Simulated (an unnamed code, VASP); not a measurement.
# NiO: VASP beside the unnamed code, part 2 of 2

Aim: how closely do two programs agree when they are given the same cell, functional and k mesh? The cell is taken from a series of runs on this material, whose earlier steps may have relaxed, scaled, displaced or heated it; both programs get it as it stands.

VASP 6.6.1 and the unnamed code.

So far: Set-up; the unnamed code: relaxation of cell and atoms, PBE with D3(BJ).

## Step 3: VASP: relaxation of cell and atoms, PBE with D3(BJ)

Level of this step: PBE with D3(BJ), spin-polarised from an antiferromagnetic start; plane waves and PAW (Ni, O) (VASP).

The same cell, functional, mesh and smearing now go to VASP, with its own data sets.

Lines of VASP's logs that name or quote its potential files are left out.

INCAR

```
SYSTEM = NiO
PREC = Accurate
ENCUT = 600
EDIFF = 1E-07
NELM = 200
ISMEAR = -1
SIGMA = 0.05
LREAL = .FALSE.
ALGO = Normal
GGA = PE
IVDW = 12
NBANDS = 24
ISPIN = 2
MAGMOM = 1.36 -1.36 0 -0
LASPH = .TRUE.
LMAXMIX = 4
LORBIT = 11
LWAVE = .FALSE.
LCHARG = .FALSE.
ISIF = 3
IBRION = 2
NSW = 80
EDIFFG = -0.005
GGA_COMPAT = .FALSE.
NELMIN = 4
KPAR = 2
```

POSCAR

```
NiO
1.0
    2.0859020000      2.0859020000      4.1718030000
    4.1718030000      2.0859020000      2.0859020000
    2.0859020000      4.1718030000      2.0859020000
Ni O
2 2
Direct
    0.9999999700      0.9999999700      0.9999999700
    0.4999999700      0.4999999700      0.4999999700
    0.2499999700      0.2499999700      0.2499999700
    0.7499999700      0.7499999700      0.7499999700
```

KPOINTS

```
Automatic mesh
0
Gamma
10 10 10
0 0 0
```

Potentials, in the order of the species: Ni and O (PBE family, release 64).

Command:

```bash
mpirun -np 2 vasp_std
```

Numbers of over 12 decimals in the logs are rounded to 6 here.

The program printed:

```text
[banner, memory and clock lines left out]
running    2 mpi-ranks, on    1 nodes
 distrk:  each k-point on    1 cores,    2 groups
 distr:  one band on    1 cores,    1 groups

 POSCAR found type information on POSCAR NiO
 POSCAR found :  2 types and       4 ions
 LDA part: xc-table for (Slater+PW92), standard interpolation
 POSCAR, INCAR and KPOINTS ok, starting setup
 FFT: planning ... GRIDC
 FFT: planning ... GRID_SOFT
 FFT: planning ... GRID
 WAVECAR not read
 entering main loop
       N       E                     dE             d eps       ncg     rms          rms(c)
DAV:   1     0.261854015754E+03    0.26185E+03   -0.16726E+04 11456   0.196E+03
DAV:   2    -0.237380232377E+01   -0.26423E+03   -0.23930E+03 11800   0.386E+02
DAV:   3    -0.271450423445E+02   -0.24771E+02   -0.23635E+02 13128   0.132E+02
DAV:   4    -0.276256417959E+02   -0.48060E+00   -0.47966E+00 12352   0.188E+01
DAV:   5    -0.276378725692E+02   -0.12231E-01   -0.12230E-01 14032   0.287E+00    0.206E+01
DAV:   6    -0.251282576029E+02    0.25096E+01   -0.25585E+01 14992   0.934E+01    0.227E+01
DAV:   7    -0.234144723603E+02    0.17138E+01   -0.56297E+00 13088   0.721E+01    0.935E+00
DAV:   8    -0.235201331181E+02   -0.10566E+00   -0.11506E+00 13608   0.980E+00    0.586E+00
DAV:   9    -0.234728311863E+02    0.47302E-01   -0.74851E-02 17208   0.798E+00    0.154E+00
DAV:  10    -0.234869420468E+02   -0.14111E-01   -0.43858E-02 16600   0.341E+00    0.695E-01
DAV:  11    -0.234852822913E+02    0.16598E-02   -0.82577E-03 16448   0.269E+00    0.107E-01
DAV:  12    -0.234856107719E+02   -0.32848E-03   -0.29168E-03 11560   0.437E-01    0.714E-02
DAV:  13    -0.234855858602E+02    0.24912E-04   -0.10778E-04 15448   0.975E-02    0.361E-02
DAV:  14    -0.234855916708E+02   -0.58106E-05   -0.36166E-05 13312   0.112E-01    0.204E-02
DAV:  15    -0.234855916649E+02    0.58808E-08   -0.76199E-06 14688   0.487E-02    0.549E-03
DAV:  16    -0.234855917963E+02   -0.13131E-06   -0.82000E-07 13320   0.158E-02    0.217E-03
DAV:  17    -0.234855917491E+02    0.47178E-07   -0.81644E-08  6280   0.575E-03
   1 F= -.24550864E+02 E0= -.24550860E+02  d E =-.245509E+02  mag=     0.0000
[...]
2 F= -.24551132E+02 E0= -.24551129E+02  d E =-.268613E-03  mag=     0.0000
[...]
3 F= -.24551229E+02 E0= -.24551225E+02  d E =-.364890E-03  mag=     0.0000
[...]
4 F= -.24551392E+02 E0= -.24551389E+02  d E =-.163763E-03  mag=     0.0000
 trial-energy change:   -0.000164  1 .order   -0.000164   -0.000200   -0.000127
 step:   2.5608(harm=  2.5608)  dis= 0.00000  next Energy=   -24.551503 (dE=-0.275E-03)
 bond charge predicted
       N       E                     dE             d eps       ncg     rms          rms(c)
DAV:   1    -0.234849877055E+02   -0.13646E-02   -0.57438E-02 11648   0.187E+00    0.277E-01
DAV:   2    -0.234842901563E+02    0.69755E-03   -0.10603E-03 12960   0.596E-01    0.163E-01
DAV:   3    -0.234840435249E+02    0.24663E-03   -0.18729E-04 16736   0.393E-01    0.103E-01
DAV:   4    -0.234840347386E+02    0.87863E-05   -0.66764E-05 14872   0.186E-01    0.243E-02
DAV:   5    -0.234840275242E+02    0.72144E-05   -0.18360E-05 15920   0.744E-02    0.132E-02
DAV:   6    -0.234840265275E+02    0.99662E-06   -0.27292E-06 15008   0.411E-02    0.646E-03
DAV:   7    -0.234840264727E+02    0.54875E-07   -0.79092E-07 15088   0.139E-02
   5 F= -.24551500E+02 E0= -.24551497E+02  d E =-.271223E-03  mag=     0.0000
 curvature:  -1.55 expect dE=-0.158E-05 dE for cont linesearch -0.682E-07
 trial: gam=-0.01086 g(F)=  0.108E-40 g(S)=  0.102E-05 ort =-0.338E-05 (trialstep = 0.126E+01)
 search vector abs. value=  0.112E-05
 reached required accuracy - stopping structural energy minimisation
```

OUTCAR, selected parts (step 3):

```text
ion  position               nearest neighbor table
   1  1.000  1.000  1.000-   4 2.09   4 2.09   3 2.09   3 2.09   4 2.09   3 2.09   2 2.95   2 2.95
                             2 2.95   2 2.95   2 2.95   2 2.95
   2  0.500  0.500  0.500-   3 2.09   3 2.09   4 2.09   4 2.09   3 2.09   4 2.09   1 2.95   1 2.95
                             1 2.95   1 2.95   1 2.95   1 2.95
   3  0.250  0.250  0.250-   1 2.09   1 2.09   2 2.09   2 2.09   1 2.09   2 2.09
   4  0.750  0.750  0.750-   2 2.09   2 2.09   1 2.09   1 2.09   2 2.09   1 2.09

  LATTYP: Found a trigonal (rhomboedric) cell.
 ALAT       =     5.1093947370
 COS(alpha) =     0.8333334399

 Subroutine GETGRP returns: Found 12 space group operations
 (whereof 12 operations were pure point group operations)

The static configuration has the point symmetry D_3d.

 Found    116 irreducible k-points:

   k-points           NKPTS =    116   k-points in BZ     NKDIM =    116   number of bands    NBANDS=     24

   dimension x,y,z NGX =    42 NGY =   42 NGZ =   42
   dimension x,y,z NGXF=    84 NGYF=   84 NGZF=   84

   ENCUT  =  600.0 eV  44.10 Ry    6.64 a.u.  10.20 10.20 10.20*2*pi/ulx,y,z

   NELECT =      32.0000    total number of electrons

 k-points in reciprocal lattice and weights: Automatic mesh
   0.00000000  0.00000000  0.00000000       0.001
   0.10000000 -0.00000000 -0.00000000       0.006
   0.20000000 -0.00000000 -0.00000000       0.006
   0.30000000  0.00000000  0.00000000       0.006
   0.40000000 -0.00000000 -0.00000000       0.006
   0.50000000 -0.00000000 -0.00000000       0.003
   0.10000000  0.10000000  0.00000000       0.006
   0.20000000  0.10000000  0.00000000       0.012
   0.30000000  0.10000000  0.00000000       0.012
[...]
-0.40000000  0.50000000  0.40000000       0.006
   0.50000000  0.50000000  0.50000000       0.001

 Edisp (eV)   -1.06777

 average (electrostatic) potential at core
       1 -83.7225       2 -83.7225       3 -68.1736       4 -68.1736

 E-fermi :   7.9631

 spin component 1
 k-point     1 :       0.0000    0.0000    0.0000
  band No.  band energies     occupation
    ...
     12       5.9221      1.00000
     13       5.9222      1.00000
     14       6.8548      1.00000
     15       6.8549      1.00000
     16       7.1487      1.00000
     17       9.5347      0.00000
     18       9.5350      0.00000
     19       9.7152      0.00000
     20      13.6302      0.00000
     21      18.3218      0.00000
    ...

 k-point     2 :       0.1000   -0.0000   -0.0000
  band No.  band energies     occupation
    ...
     12       6.0357      1.00000
     13       6.4093      1.00000
     14       6.8974      1.00000
     15       6.9386      1.00000
     16       7.1307      1.00000
     17       9.1865      0.00000
     18       9.4675      0.00000
     19      10.3877      0.00000
     20      14.2520      0.00000
     21      18.1731      0.00000
    ...

 k-point     3 :       0.2000   -0.0000   -0.0000
  band No.  band energies     occupation
    ...
     12       6.3529      1.00000
     13       6.6366      1.00000
     14       6.9855      1.00000
     15       7.0675      1.00000
     16       7.2014      1.00000
     17       8.7467      0.00000
     18       9.3058      0.00000
     19      11.8658      0.00000
     20      15.6070      0.00000
     21      17.7895      0.00000
    ...

 k-point     4 :       0.3000    0.0000    0.0000
  band No.  band energies     occupation
    ...
     12       6.6074      1.00000
     13       6.6097      1.00000
     14       6.8428      1.00000
     15       7.2441      1.00000
     16       7.2680      1.00000
     17       8.7953      0.00000
     18       9.1309      0.00000
     19      13.4264      0.00000
     20      16.9327      0.00000
     21      17.3241      0.00000
    ...

 k-point     5 :       0.4000   -0.0000   -0.0000
  band No.  band energies     occupation
    ...
     12       6.5475      1.00000
     13       6.8177      1.00000
     14       6.8911      1.00000
     15       7.3070      1.00000
     16       7.3257      1.00000
     17       8.9514      0.00000
     18       9.0083      0.00000
     19      14.7102      0.00000
     20      16.4753      0.00000
     21      17.6982      0.00000
    ...

 k-point     6 :       0.5000   -0.0000   -0.0000
  band No.  band energies     occupation
    ...
     12       6.5299      1.00000
     13       6.9731      1.00000
     14       7.1492      1.00000
     15       7.1624      1.00000
     16       7.3211      1.00000
     17       8.9660      0.00000
     18       8.9949      0.00000
     19      15.5966      0.00000
     20      15.7479      0.00000
     21      17.9647      0.00000
    ...

 Edisp (eV)   -1.06747

  Total       0.00508     0.00508     0.00508     0.00108     0.00108     0.00108
  in kB       0.22496     0.22496     0.22496     0.04793     0.04793     0.04793
  external pressure =        0.22 kB  Pullay stress =        0.00 kB

  energy-cutoff  :      600.00
  volume of cell :       36.19
      direct lattice vectors                 reciprocal lattice vectors
     2.069350842  2.069350842  4.157986347    -0.119417153 -0.119417153  0.359364328
     4.157986347  2.069350842  2.069350842     0.359364328 -0.119417153 -0.119417153
     2.069350842  4.157986347  2.069350842    -0.119417153  0.359364328 -0.119417153

 POSITION                                       TOTAL-FORCE (eV/Angst)
 -----------------------------------------------------------------------------------
      8.29669      8.29669      8.29669         0.000000     -0.000000     -0.000000
      4.14834      4.14834      4.14834         0.000000     -0.000000     -0.000000
      2.07417      2.07417      2.07417        -0.000000     -0.000000     -0.000000
      6.22252      6.22252      6.22252        -0.000000      0.000000      0.000000
 -----------------------------------------------------------------------------------
    total drift:                                0.000530      0.000530      0.000530

  FREE ENERGIE OF THE ION-ELECTRON SYSTEM (eV)
  ---------------------------------------------------
  free  energy   TOTEN  =       -24.5514998137 eV

  energy  without entropy=      -24.5514933156  energy(sigma->0) =      -24.55149656

 reached required accuracy - stopping structural energy minimisation

 total charge
# of ion       s       p       d       tot
------------------------------------------
    1        0.332   0.407   8.270   9.008
    2        0.332   0.407   8.270   9.008
    3        1.559   3.416   0.000   4.974
    4        1.559   3.416   0.000   4.974
--------------------------------------------------
tot          3.780   7.645  16.539  27.964

 magnetization (x)
# of ion       s       p       d       tot
------------------------------------------
    1       -0.010  -0.014   1.363   1.340
    2        0.010   0.014  -1.363  -1.340
    3        0.000   0.000   0.000   0.000
    4        0.000   0.000   0.000   0.000
--------------------------------------------------
tot          0.000   0.000   0.000   0.000

[... 1 further part left out ...]
```

## Step 4: Comparison

Known differences besides the potentials themselves: VASP starts from the moments at which the unnamed code ended; the data sets hold 48 valence electrons in the unnamed code (on its default PAW (the set named soft_2) files) and 32 in VASP; the cutoff is 420 eV in the unnamed code and 600 eV in VASP; the unnamed code adds a Pulay correction to the stress that steers its cell, VASP none; site moments are counted in spheres of each program's own size. Total energies have different zeros and are not compared.

Compared:

```tsv
quantity	unnamed code	VASP	difference
volume (Å³)	36.25	36.19	+0.16 %
edge a after relaxation, in the typed setting (Å)	5.088	5.085	+0.06 %
moment on Ni1 (μB)	1.36	1.34	+0.02
moment on Ni2 (μB)	-1.36	-1.34	-0.02
```

## Step 5: What came out

```yaml
difference_in_volume_relaxation_of_cell_and_atoms_pbe_with_d3_bj: 0.16 %
```

In words: The difference in volume is 0.16 % (relaxation of cell and atoms, PBE with D3(BJ)), within the 1.2 % picked in this series as the mark of a large difference, as far as the stopping tolerances let one tell. The data sets hold unlike numbers of valence electrons (48 in the unnamed code and 32 in VASP), so part of the differences may come from the potentials. How closely two codes agree says nothing of how well the functional describes the real material.

[Lines on the potential files, build, host, timing and source positions are cut from VASP's logs without a mark.]

[Logs are printed without paths, hosts, clocks, repeated set-up lines and the standing remarks that a program may print on its own settings, such as how far it seeks lower states.]

[Hosts, paths, dates, database ids (printed as entryN), source tags and the programs' standing remarks are cut or masked in the printed files.]

[VASP runs that did not converge can be left out without a line of their own.]
